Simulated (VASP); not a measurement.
Wanted: the native input for a VASP 6.6.1 run.

```yaml
Task: single point
Functional: PBEsol
Potentials_or_basis: VASP PAW PBE potentials, release 64 (Mo_sv, F)
Cutoff: 520 eV
k_mesh: 9 × 9 × 1
Occupations: gaussian, width 0.1 eV
Spin: no spin polarisation
Dipole_correction: yes
Further_INCAR_settings: ALGO = Normal; EDIFF = 1e-06; NBANDS = 48
```

The structure of Mo5F lies in POSCAR:

```
Mo5F
1.0
    3.1293068542      0.0000000000      0.0000000000
    0.0000000000      3.1293068542      0.0000000000
    0.0000000000      0.0000000000     25.2586137085
Mo F
5 1
Direct
    0.5000000000      0.5000000000      0.3365188643
    0.0000000000      0.0000000000      0.3984642049
    0.5000000000      0.5000000000      0.4588414454
    0.0000000000      0.0000000000      0.5231835003
    0.5000000000      0.5000000000      0.5777626996
    0.5000000000      0.7500000000      0.6454194295
```

These files were run (other wordings do the same):

INCAR

```
SYSTEM = Mo5F
PREC = Accurate
ENCUT = 520
EDIFF = 1E-6
ISMEAR = 0
SIGMA = 0.1
LREAL = .FALSE.
LASPH = .TRUE.
NELM = 60
ALGO = Normal
ISIF = 2
LWAVE = .FALSE.
LCHARG = .TRUE.
LDIPOL = .TRUE.
IDIPOL = 3
DIPOL = 0.5 0.5 0.490
GGA = PS
LELF = .TRUE.
LVHAR = .TRUE.
LVACPOTAV = .TRUE.
NBANDS = 48
```

KPOINTS

```
Automatic mesh
0
G
  9 9 1
  0 0 0
```

Potentials or basis: VASP PAW PBE potentials, release 64 (Mo_sv, F).

Launch:

```console
$ cat potpaw_PBE.64/Mo_sv/POTCAR potpaw_PBE.64/F/POTCAR > POTCAR
$ mpirun -np 1 vasp_std > vasp.out
```

It gave:

```json
{
  "Largest force": "1.440 eV/Å",
  "Band gap on the k mesh": "zero (an odd number of electrons rules out a gap without spin polarisation)"
}
```

Caveat: the PAW data sets were made with another functional, which shifts forces and pressure a little.

Run time: 7 min on 1 thread of Intel(R) Xeon(R) Platinum 8488C (Sapphire Rapids), on a shared host, peak memory 0.45 GiB.
